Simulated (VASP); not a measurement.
# Si (P3m1) in VASP: notebook, part 2 of 2

VASP 6.6.1. The steps go on from the part before.

**3. Single point, LDA (atom 1 (Si) moved +0.180 Å along Cartesian [0 0 1])**

File INCAR:

```
SYSTEM = Si
PREC = Accurate
ENCUT = 520
EDIFF = 1E-6
ISMEAR = 0
SIGMA = 0.03
LREAL = .FALSE.
LASPH = .TRUE.
NELM = 80
ALGO = Normal
ISIF = 2
LWAVE = .FALSE.
LCHARG = .FALSE.
GGA = CA
NBANDS = 16
```

File KPOINTS:

```
Automatic mesh
0
G
  12 12 6
  0 0 0
```

File POSCAR:

```
Si
1.0
    3.8019754738      0.0000000000      0.0000000000
   -1.9009877369      3.2926073448      0.0000000000
    0.0000000000      0.0000000000      6.2891202194
Si
4
Direct
    0.3333333333      0.6666666667      0.0916541479
    0.6666666667      0.3333333333      0.5630332926
    0.3333333333      0.6666666667      0.4369667074
    0.6666666667      0.3333333333      0.9369667074
```

Potentials or basis: VASP PAW LDA potentials, release 64 (Si).

On the command line:

```bash
$ cat potpaw_LDA.64/Si/POTCAR > POTCAR
$ mpirun -np 1 vasp_std > vasp.out
```

OUTCAR:

```text
SYSTEM = Si
   PREC = Accurate
   ENCUT = 520
   EDIFF = 1E-6
   ISMEAR = 0
   LREAL = .FALSE.
   LASPH = .TRUE.
   NELM = 80
   ISIF = 2
   GGA = CA

 ion  position               nearest neighbor table
   1  0.333  0.667  0.092-   3 2.17   4 2.40   4 2.40   4 2.40
   2  0.667  0.333  0.563-   3 2.33   3 2.33   3 2.33   4 2.35
   3  0.333  0.667  0.437-   1 2.17   2 2.33   2 2.33   2 2.33
   4  0.667  0.333  0.937-   2 2.35   1 2.40   1 2.40   1 2.40

  LATTYP: Found a hexagonal cell.
 ALAT       =     3.8019754738
 C/A-ratio  =     1.6541716965

  Lattice vectors:

 A1 = (   3.8019754738,   0.0000000000,   0.0000000000)
 A2 = (  -1.9009877369,   3.2926073448,   0.0000000000)
 A3 = (   0.0000000000,   0.0000000000,   6.2891202194)

Analysis of symmetry for initial positions (statically):
=====================================================================
 Subroutine PRICEL returns:
 Original cell was already a primitive cell.

 Routine SETGRP: Setting up the symmetry group for a
 hexagonal supercell.

 Subroutine GETGRP returns: Found  6 space group operations
 (whereof  6 operations were pure point group operations)
 out of a pool of 24 trial point group operations.

The static configuration has the point symmetry C_3v.

Analysis of symmetry for dynamics (positions and initial velocities):
=====================================================================
 Subroutine PRICEL returns:
 Original cell was already a primitive cell.

 Routine SETGRP: Setting up the symmetry group for a
 hexagonal supercell.

 Subroutine GETGRP returns: Found  6 space group operations
 (whereof  6 operations were pure point group operations)
 out of a pool of 24 trial point group operations.

The dynamic configuration has the point symmetry C_3v.

 Subroutine INISYM returns: Found  6 space group operations
[... 121 lines left out ...]
     AMIX_MAG =   1.60;   BMIX_MAG =  1.00
  volume/ion in A,a.u.               =      19.68       132.82
  Fermi-wavevector in a.u.,A,eV,Ry     =   0.962502  1.818866 12.604582  0.926411
  Thomas-Fermi vector in A             =   2.091967
   LORBIT       =      0    0 simple, 1 ext, 2 COOP (PROOUT), +10 PAW based schemes
   GGA     = CA    functional components
   LHFCALC =     F    Hartree Fock is set to
   AEXX    =    0.0000 exact exchange contribution
   IVDW    =     0    specifies the selected vdW correction
   LEPSILON=     F    determine dielectric tensor
   LRPA    =     F    only Hartree local field effects (RPA)
 non-spin polarized calculation
 Gauss-broadening in eV      SIGMA  =   0.03
  energy-cutoff  :      520.00
  volume of cell :       78.73
 maximum number of plane-waves:      2138
   NGX = 15   NGY = 15   NGZ = 23

 number of electron      15.9999998 magnetization

 Free energy of the ion-electron system (eV)
  ---------------------------------------------------
  ext. energy  EPLUGINS =         0.00000000
  ---------------------------------------------------
  free energy    TOTEN  =       -23.52044330 eV

  energy without entropy =      -23.52032388  energy(sigma->0) =      -23.52038359

 E-fermi :   6.5327     XC(G=0):  -9.6685

 val. band max:        6.3882900755   @ k =   0.0833   0.0000   0.0000
 cond. band min:       6.5401996554   @ k =   0.5000   0.0000   0.0000
 fundamental gap:      0.1519095799
 Fermi energy:         6.5327036424

 k-point     1 :       0.0000    0.0000    0.0000
  band No.  band energies     occupation
      1      -6.2038      2.00000
      2      -3.5843      2.00000
      3      -1.5280      2.00000
      4       4.6680      2.00000
      5       4.6680      2.00000
      6       5.3518      2.00000
[... 433 lines left out ...]
      3      -0.8096      2.00000
      4       2.8454      2.00000
      5       3.9796      2.00000
      6       4.1734      2.00000
[... 8 lines left out ...]
     15      11.2808      0.00000
     16      12.0272      0.00000

 [... further k-points ...]

------------------------ aborting loop because EDIFF is reached ----------------------------------------

  FORCE on cell =-STRESS in cart. coord.  units (eV):
  Direction    XX          YY          ZZ          XY          YZ          ZX
  --------------------------------------------------------------------------------------
  -------------------------------------------------------------------------------------
  Total       -0.9166271     -0.9166271      2.8766313      0.0000000      0.0000000      0.0000000
  in kB      -18.6536636    -18.6536636     58.5403940      0.0000000      0.0000000      0.0000000
  external PRESSURE =       7.0776889 kB  Pullay stress =       0.0000000 kB

 VOLUME and BASIS-vectors are now :
 -----------------------------------------------------------------------------
  energy-cutoff  :      520.00
  volume of cell :       78.73
      direct lattice vectors                 reciprocal lattice vectors
     3.801975474  0.000000000  0.000000000     0.263021160  0.151855338  0.000000000
    -1.900987737  3.292607345  0.000000000     0.000000000  0.303710675  0.000000000
     0.000000000  0.000000000  6.289120219     0.000000000  0.000000000  0.159004752

 POSITION                                       TOTAL-FORCE (eV/Angst)
 -----------------------------------------------------------------------------------
     -0.00000      2.19507      0.57642         0.000000     -0.000000     -3.356647
      1.90099      1.09754      3.54098        -0.000000      0.000000      0.256400
     -0.00000      2.19507      2.74814        -0.000000      0.000000      1.976788
      1.90099      1.09754      5.89270         0.000000     -0.000000      1.123458
 -----------------------------------------------------------------------------------
    total drift:                                0.000000      0.000000     -0.000005

  FREE ENERGIE OF THE ION-ELECTRON SYSTEM (eV)
  ---------------------------------------------------
  free  energy   TOTEN  =       -23.5204432974 eV

  energy  without entropy=      -23.5203238841  energy(sigma->0) =      -23.52038359
```

Wall time 76 s (1 thread of AMD EPYC 9R45 (Zen 5), shared host); peak memory 0.18 GiB.

What came out:

```
Free energy            : -23.5204 eV
Pressure               : 0.7 GPa
Largest force          : 3.357 eV/Å
Band gap on the k mesh : none (metal or under the smearing width)
```

Forces on the atoms (eV/Å):
```
Si   0.000  0.000 -3.357
Si   0.000  0.000  0.256
Si   0.000  0.000  1.977
Si   0.000  0.000  1.123
```

Stress tensor (GPa, compression positive):
```
-1.87  0.00  0.00
 0.00 -1.87  0.00
 0.00  0.00  5.85
```

Caveat: forces of over 1 eV/Å show positions far from the minimum, so gaps and moduli don't describe the material at rest.

**4. Single point, LDA (atom 1 (Si) moved -0.090 Å along Cartesian [0 0 1])**

File INCAR:

```
SYSTEM = Si
PREC     = Accurate       ! precision mode
ENCUT    = 520            ! plane-wave cutoff, eV
EDIFF    = 1E-6           ! SCF threshold, eV
ISMEAR   = 0              ! smearing method
SIGMA    = 0.03           ! smearing width, eV
LREAL    = .False.        ! projectors in reciprocal space
LASPH    = .True.         ! aspherical terms in the spheres
NELM     = 80             ! most SCF steps
ALGO     = Normal         ! electronic algorithm
ISIF     = 2              ! what is computed and relaxed
LWAVE    = .False.        ! write WAVECAR
LCHARG   = .True.         ! write CHGCAR
GGA      = CA             ! functional
LELF     = .True.         ! ELF
LVHAR    = .True.       
NBANDS   = 16             ! bands
```

File KPOINTS:

```
regular mesh
0
Gamma
  12 12 6
  0 0 0
```

POSCAR: that of step 3 with these lines changed.

```diff
@@ -8,3 +8,3 @@
 Direct
-    0.3333333333      0.6666666667      0.0916541479
+    0.3333333333      0.6666666667      0.0487228649
     0.6666666667      0.3333333333      0.5630332926
```

On the command line:

```bash
$ cat potpaw_LDA.64/Si/POTCAR > POTCAR
$ mpirun -np 1 vasp_std > vasp.out
```

Run time: 76 s. Hardware: 1 thread of AMD EPYC 9R45 (Zen 5), shared host; peak memory 0.18 GiB.

Results (log left out):

```yaml
Free_energy: -23.7455 eV
Pressure: 0.3 GPa
Largest_force: 1.166 eV/Å
Band_gap_on_the_k_mesh: 0.31 eV, indirect (least direct gap 1.03 eV)
```

Forces on the atoms (eV/Å):
```
Si   0.000  0.000  1.166
Si   0.000  0.000 -0.124
Si   0.000  0.000 -0.563
Si   0.000  0.000 -0.479
```

Stress tensor (GPa, compression positive):
```
 1.19  0.00  0.00
 0.00  1.19  0.00
 0.00  0.00 -1.54
```

Levels at points of the mesh, in eV from the valence-band top:
```csv
k point,band 6,band 7,band 8,band 9,band 10,band 11
"(0.00, 0.00, 0.00)",-0.02,0.00,0.00,1.03,2.09,2.09
"(0.50, 0.00, 0.00)",-3.08,-2.86,-1.46,0.31,2.34,3.17
"(0.00, 0.00, 0.50)",-1.08,-0.74,-0.74,1.65,1.98,2.88
"(0.50, 0.00, 0.50)",-2.39,-2.27,-2.19,0.83,1.01,1.47
```

Caveat: forces of over 1 eV/Å show positions far from the minimum, so gaps and moduli don't describe the material at rest.

**5. Overview**

| cell | gap on the mesh (eV) | pressure (GPa) | largest force (eV/Å) |
| --- | --- | --- | --- |
| atom 1 (Si) moved -0.270 Å along Cartesian [0 0 1] | none | 1.3 | 2.58 |
| atom 1 (Si) moved +0.180 Å along Cartesian [0 0 1] | none | 0.7 | 3.36 |
| atom 1 (Si) moved -0.090 Å along Cartesian [0 0 1] | 0.31 | 0.3 | 1.17 |

Alike in all rows: task single point; level LDA; potentials or basis VASP PAW LDA potentials, release 64 (Si); no spin polarisation; k mesh 12 × 12 × 6; cutoff (eV) 520; smearing gaussian 0.03 eV.

Caveats: forces of over 1 eV/Å show positions far from the minimum, so gaps and moduli don't describe the material at rest.

Absolute energies hang on the potentials; compare differences alone.
